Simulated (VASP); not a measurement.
# Ta2O5 (Cm) in VASP: single point with r2SCAN

Aim: the single point of Ta2O5 with r2SCAN.

Program: VASP 6.6.1. These are calculated values, not measurements. Logs are shortened: lines on timing, memory, paths and dates and some standing lists are left out, and cuts for length are marked.

## (1) The cell of the first run

The structure is monoclinic, space group Cm (No. 8). Conventional cell: a = 7.421 Å, b = 9.551 Å, c = 5.247 Å, α = 90.00°, β = 135.00°, γ = 90.00°. Within 2.3 Å of Ta (site symmetry 1) lie 5 O at 1.70 to 2.15 Å. Within 2.5 Å of O (site symmetry m) lie 2 Ta at 1.88 Å. O (site symmetry 1) has 2 Ta at 1.82 to 2.03 Å and 1 O at 2.29 Å within 2.4 Å. Within 2.3 Å of O (site symmetry 1) lie 2 Ta at 1.70 to 2.15 Å and 1 O at 2.29 Å.

## (2) Single point, r2SCAN (atoms displaced along a vibrational mode)

POSCAR reads:

```
Ta2O5
1.0
   -2.6235558931      2.6235558931      4.7757106043
    2.6235558931     -2.6235558931      4.7757106043
    2.6235558931      2.6235558931     -4.7757106043
Ta O
2 5
Direct
    0.1991457160      0.1979096522      0.0025609060
    0.8046512538      0.8034151900      0.0025609060
    0.0010528903      0.0003673755      0.0014202658
    0.4987325664      0.0269440937      0.0287754571
    0.0018313634      0.5300428907      0.0287754571
   -0.0190700977     -0.0329590491      0.4415506924
    0.4745097415      0.4606207901      0.4415506924
```

INCAR.step1 reads:

```
SYSTEM = Ta2O5
ALGO = Normal ; EDIFF = 1E-4
ENCUT = 520 ; GGA = PE
ISMEAR = 0 ; LASPH = .TRUE.
LCHARG = .FALSE. ; LREAL = .FALSE.
LWAVE = .TRUE. ; NBANDS = 35
NELM = 100 ; PREC = Accurate
SIGMA = 0.05
```

INCAR.step2 reads:

```
SYSTEM = Ta2O5
ALGO = Normal ; EDIFF = 1E-6
ENCUT = 520 ; ISIF = 2
ISMEAR = 0 ; ISTART = 1
LASPH = .TRUE. ; LCHARG = .FALSE.
LMIXTAU = .TRUE. ; LREAL = .FALSE.
LWAVE = .FALSE. ; METAGGA = R2SCAN
NBANDS = 35 ; NELM = 100
PREC = Accurate ; SIGMA = 0.05
```

KPOINTS reads:

```
k-points
0
G
  8 8 8
  0 0 0
```

Potentials or basis: VASP PAW PBE potentials, release 64 (Ta_pv, O).

Run with:

```
$ cat potpaw_PBE.64/Ta_pv/POTCAR potpaw_PBE.64/O/POTCAR > POTCAR
$ cp INCAR.step1 INCAR
$ mpirun -np 1 vasp_std > vasp.out
$ cp INCAR.step2 INCAR
$ mpirun -np 1 vasp_std > vasp.out
```

OUTCAR:

```text
SYSTEM = Ta2O5
   EDIFF = 1E-6
   ENCUT = 520
   ISIF = 2
   ISMEAR = 0
   ISTART = 1
   LASPH = .TRUE.
   LREAL = .FALSE.
   METAGGA = R2SCAN
   NELM = 100
   PREC = Accurate

 ion  position               nearest neighbor table
   1  0.199  0.198  0.003-   7 1.70   4 1.82   3 1.88   5 2.03   6 2.15
   2  0.805  0.803  0.003-   6 1.70   5 1.82   3 1.88   4 2.03   7 2.15
   3  0.001  0.000  0.001-   2 1.88   1 1.88
   4  0.499  0.027  0.029-   1 1.82   2 2.03
   5  0.002  0.530  0.029-   2 1.82   1 2.03
   6  0.981  0.967  0.442-   2 1.70   1 2.15
   7  0.475  0.461  0.442-   1 1.70   2 2.15

  LATTYP: Found a body centered tetragonal cell.
 ALAT       =     5.2471117862
 C/A-ratio  =     1.8203197488

  Lattice vectors:

 A1 = (  -2.6235558931,   2.6235558931,   4.7757106043)
 A2 = (   2.6235558931,  -2.6235558931,   4.7757106043)
 A3 = (   2.6235558931,   2.6235558931,  -4.7757106043)

Analysis of symmetry for initial positions (statically):
=====================================================================
 Subroutine PRICEL returns:
 Original cell was already a primitive cell.

 Routine SETGRP: Setting up the symmetry group for a
 body centered tetragonal supercell.

 Subroutine GETGRP returns: Found  2 space group operations
 (whereof  2 operations were pure point group operations)
 out of a pool of 16 trial point group operations.

The static configuration has the point symmetry C_1h.

Analysis of symmetry for dynamics (positions and initial velocities):
=====================================================================
 Subroutine PRICEL returns:
 Original cell was already a primitive cell.

 Routine SETGRP: Setting up the symmetry group for a
 body centered tetragonal supercell.

 Subroutine GETGRP returns: Found  2 space group operations
 (whereof  2 operations were pure point group operations)
 out of a pool of 16 trial point group operations.

The dynamic configuration has the point symmetry C_1h.

 Subroutine INISYM returns: Found  2 space group operations
 (whereof  2 operations are pure point group operations),
 and found     1 'primitive' translations

----------------------------------------------------------------------------------------

                                     Primitive cell

  volume of cell :     131.4857

[... 95 lines left out ...]
   LASPH  =      T    aspherical Exc in radial PAW
   ENCUT  =  520.0 eV  38.22 Ry    6.18 a.u.  11.24 11.24 11.24*2*pi/ulx,y,z
   NELM   =    100;   NELMIN=  2; NELMDL=  0     # of ELM steps
   EDIFF  = 0.1E-05   stopping-criterion for ELM
   LREAL  =      F    real-space projection
   EDIFFG = 0.1E-04   stopping-criterion for IOM
   NSW    =      0    number of steps for IOM
   IBRION =     -1    ionic relax: 0-MD 1-quasi-New 2-CG
   NFREE  =      0    steps in history (QN), initial steepest desc. (CG)
   ISIF   =      2    stress and relaxation
   ISYM   =      2    0-nonsym 1-usesym 2-fastsym
   POTIM  = 0.5000    time-step for ionic-motion
   TEBEG  =    0.0;   TEEND  =   0.0 temperature during run
   PSTRESS=    0.0 pullay stress
   NELECT =      52.0000    total number of electrons
   NUPDOWN=      -1.0000    fix difference up-down
   EMIN   =  10.00;   EMAX   =-10.00  energy-range for DOS
   EFERMI =   0.00;   METHOD = LEGACY
   ISMEAR =     0;   SIGMA  =   0.05  broadening in eV -4-tet -1-fermi 0-gaus
   EFERMI_NEDOS =   21; number of points for ismear=-14 and -15
   IALGO  =     38    algorithm
   IMIX   =      4    mixing-type and parameters
     AMIX     =   0.40;   BMIX     =  1.00
     AMIX_MAG =   1.60;   BMIX_MAG =  1.00
  volume/ion in A,a.u.               =      18.78       126.76
  Fermi-wavevector in a.u.,A,eV,Ry     =   1.201664  2.270816 19.646765  1.443996
  Thomas-Fermi vector in A             =   2.337467
   LORBIT       =      0    0 simple, 1 ext, 2 COOP (PROOUT), +10 PAW based schemes
   METAGGA = R2SCAN    functional components
   LHFCALC =     F    Hartree Fock is set to
   AEXX    =    0.0000 exact exchange contribution
   IVDW    =     0    specifies the selected vdW correction
   LEPSILON=     F    determine dielectric tensor
   LRPA    =     F    only Hartree local field effects (RPA)
 non-spin polarized calculation
 Gauss-broadening in eV      SIGMA  =   0.05
  energy-cutoff  :      520.00
  volume of cell :      131.49
 maximum number of plane-waves:      3568
 NGX is ok and might be reduce to    48
   NGX = 23   NGY = 23   NGZ = 23

 number of electron      52.0000001 magnetization

 Free energy of the ion-electron system (eV)
  ---------------------------------------------------
  ext. energy  EPLUGINS =         0.00000000
  ---------------------------------------------------
  free energy    TOTEN  =      -145.26196320 eV

  energy without entropy =     -145.26196320  energy(sigma->0) =     -145.26196320

 E-fermi :  -0.1488     XC(G=0):  -8.5589

 val. band max:       -0.3734002346   @ k =   0.5000   0.5000   0.5000
 cond. band min:       2.3314427902   @ k =   0.0000   0.0000   0.0000
 fundamental gap:      2.7048430248
 Fermi energy:        -0.1487753990

 k-point     1 :       0.0000    0.0000    0.0000
  band No.  band energies     occupation
      1     -36.6571      2.00000
      2     -36.6104      2.00000
      3     -36.3136      2.00000
      4     -36.3023      2.00000
      5     -36.2307      2.00000
      6     -36.1287      2.00000
[... 901 lines left out ...]
     34       6.4291      0.00000
     35       6.7201      0.00000

 [... further k-points ...]
[... 5 lines left out ...]
  --------------------------------------------------------------------------------------
  -------------------------------------------------------------------------------------
  Total       15.1290109     11.4836910      3.6145906      5.2056271      0.0000000      0.0000000
  in kB      184.3497198    139.9308414     44.0444364     63.4315029      0.0000000      0.0000000
  external PRESSURE =     122.7749992 kB  Pullay stress =       0.0000000 kB

 VOLUME and BASIS-vectors are now :
 -----------------------------------------------------------------------------
  energy-cutoff  :      520.00
  volume of cell :      131.49
      direct lattice vectors                 reciprocal lattice vectors
    -2.623555893  2.623555893  4.775710604     0.000000000  0.190581036  0.104696461
     2.623555893 -2.623555893  4.775710604     0.190581036  0.000000000  0.104696461
     2.623555893  2.623555893 -4.775710604     0.190581036  0.190581036  0.000000000

 POSITION                                       TOTAL-FORCE (eV/Angst)
 -----------------------------------------------------------------------------------
      0.00348      0.00996      1.88399        -2.327739     -5.190566     -1.505420
      0.00348      0.00996      7.66743        -2.327739     -5.190566      1.505420
      0.00193      0.00552      0.00000        -0.008868     -0.078096      0.000000
     -1.16227      1.31326      2.37306        -4.048216      0.679498      0.560562
      1.46129     -1.31030      2.40265        -4.048216      0.679498     -0.560562
      1.12199      1.19487      7.19423         6.380390      4.550116     -1.516203
      1.12199      1.19487      2.35719         6.380390      4.550116      1.516203
 -----------------------------------------------------------------------------------
    total drift:                               -0.000104     -0.000086     -0.000013

  FREE ENERGIE OF THE ION-ELECTRON SYSTEM (eV)
  ---------------------------------------------------
  free  energy   TOTEN  =      -145.2619631992 eV

  energy  without entropy=     -145.2619631992  energy(sigma->0) =     -145.26196320
```

Run time: 1.8 h. Hardware: 1 thread of Oxide Virtual Turin-like, shared host; peak memory 0.69 GiB.

What came out:

| Quantity | Value |
| --- | --- |
| Free energy | -145.2620 eV |
| Pressure | 12.3 GPa |
| Largest force | 7.982 eV/Å |
| Band gap on the k mesh | 2.70 eV (least direct gap 2.72 eV) |

Forces on the atoms (eV/Å):
```
Ta  -2.328 -5.191 -1.505
Ta  -2.328 -5.191  1.505
O   -0.009 -0.078  0.000
O   -4.048  0.679  0.561
O   -4.048  0.679 -0.561
O    6.380  4.550 -1.516
O    6.380  4.550  1.516
```

Levels at points of the mesh, in eV from the valence-band top:
```
           k point  band 22  band 23  band 24  band 25  band 26  band 27  band 28  band 29  band 30  band 31
(0.00, 0.00, 0.00)    -2.05    -1.79    -1.61    -1.09    -0.02     2.70     2.87     2.98     3.19     4.81
(0.50, 0.00, 0.00)    -2.95    -2.70    -2.13    -0.74    -0.72     3.73     4.41     4.62     4.88     4.98
(0.00, 0.50, 0.00)    -3.17    -2.46    -2.18    -0.88    -0.87     3.90     4.22     4.93     5.02     5.08
(0.50, 0.50, 0.00)    -2.75    -2.15    -2.12    -1.87    -1.66     2.90     4.30     4.89     5.19     5.48
(0.00, 0.00, 0.50)    -2.55    -2.18    -2.02    -1.90    -1.65     2.77     3.96     5.29     5.32     5.48
(0.50, 0.50, 0.50)    -2.49    -1.68    -1.64    -1.16     0.00     3.03     4.18     4.66     5.37     5.83
```

Caveat: the cell differs from its parent crystal (atoms displaced along a vibrational mode); the stress differs along the axes, from 4 to 18 GPa; the PAW data sets were made with another functional, which shifts forces and pressure a little; spin-orbit coupling is left out, which moves the levels of the heavy elements. A k mesh can miss the band edges.
